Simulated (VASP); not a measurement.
ZnF2 (rutile): the band gap from VASP (plane waves, PAW) at several levels of theory. Gaps are without spin-orbit coupling. Each level names its cell: its own relaxed one, PBE's, or the starting one. A gap is the smallest over the k-mesh and a band path; hybrids may have named points in place of the path, and GW has the mesh alone.

```csv
level,band gap (eV),error against measurement (eV)
LDA (own cell),3.39,-4.11
PBE (own cell),3.43,-4.07
PBEsol (own cell),3.35,-4.15
SCAN (own cell),4.13,-3.37
r2SCAN (own cell),4.21,-3.29
```

Measured: 7.50 eV (as given by Dominik Kurzydłowski et al., Inorganic Chemistry (2020), arXiv:1912.01850; midpoint of the printed range).

The cell of the LDA (own cell) run:

```
ZnF2
1.0
    4.63968     0.00000     0.00000
    0.00000     4.63968     0.00000
    0.00000     0.00000     3.09383
Zn F
2 4
Direct
  0.00000   0.00000   0.00000
  0.50000   0.50000   0.50000
  0.30322   0.30322   0.00000
  0.80322   0.19678   0.50000
  0.19678   0.80322   0.50000
  0.69678   0.69678   0.00000
```

Only levels that ran to the end are used. Left out are those held back, those with too coarse a band path, GW runs whose mesh misses a band edge, hybrids' fits of cells that aren't cubic and levels without matching references; a question may draw on a part of the rest.

The compound is ZnF2 in the rutile structure.
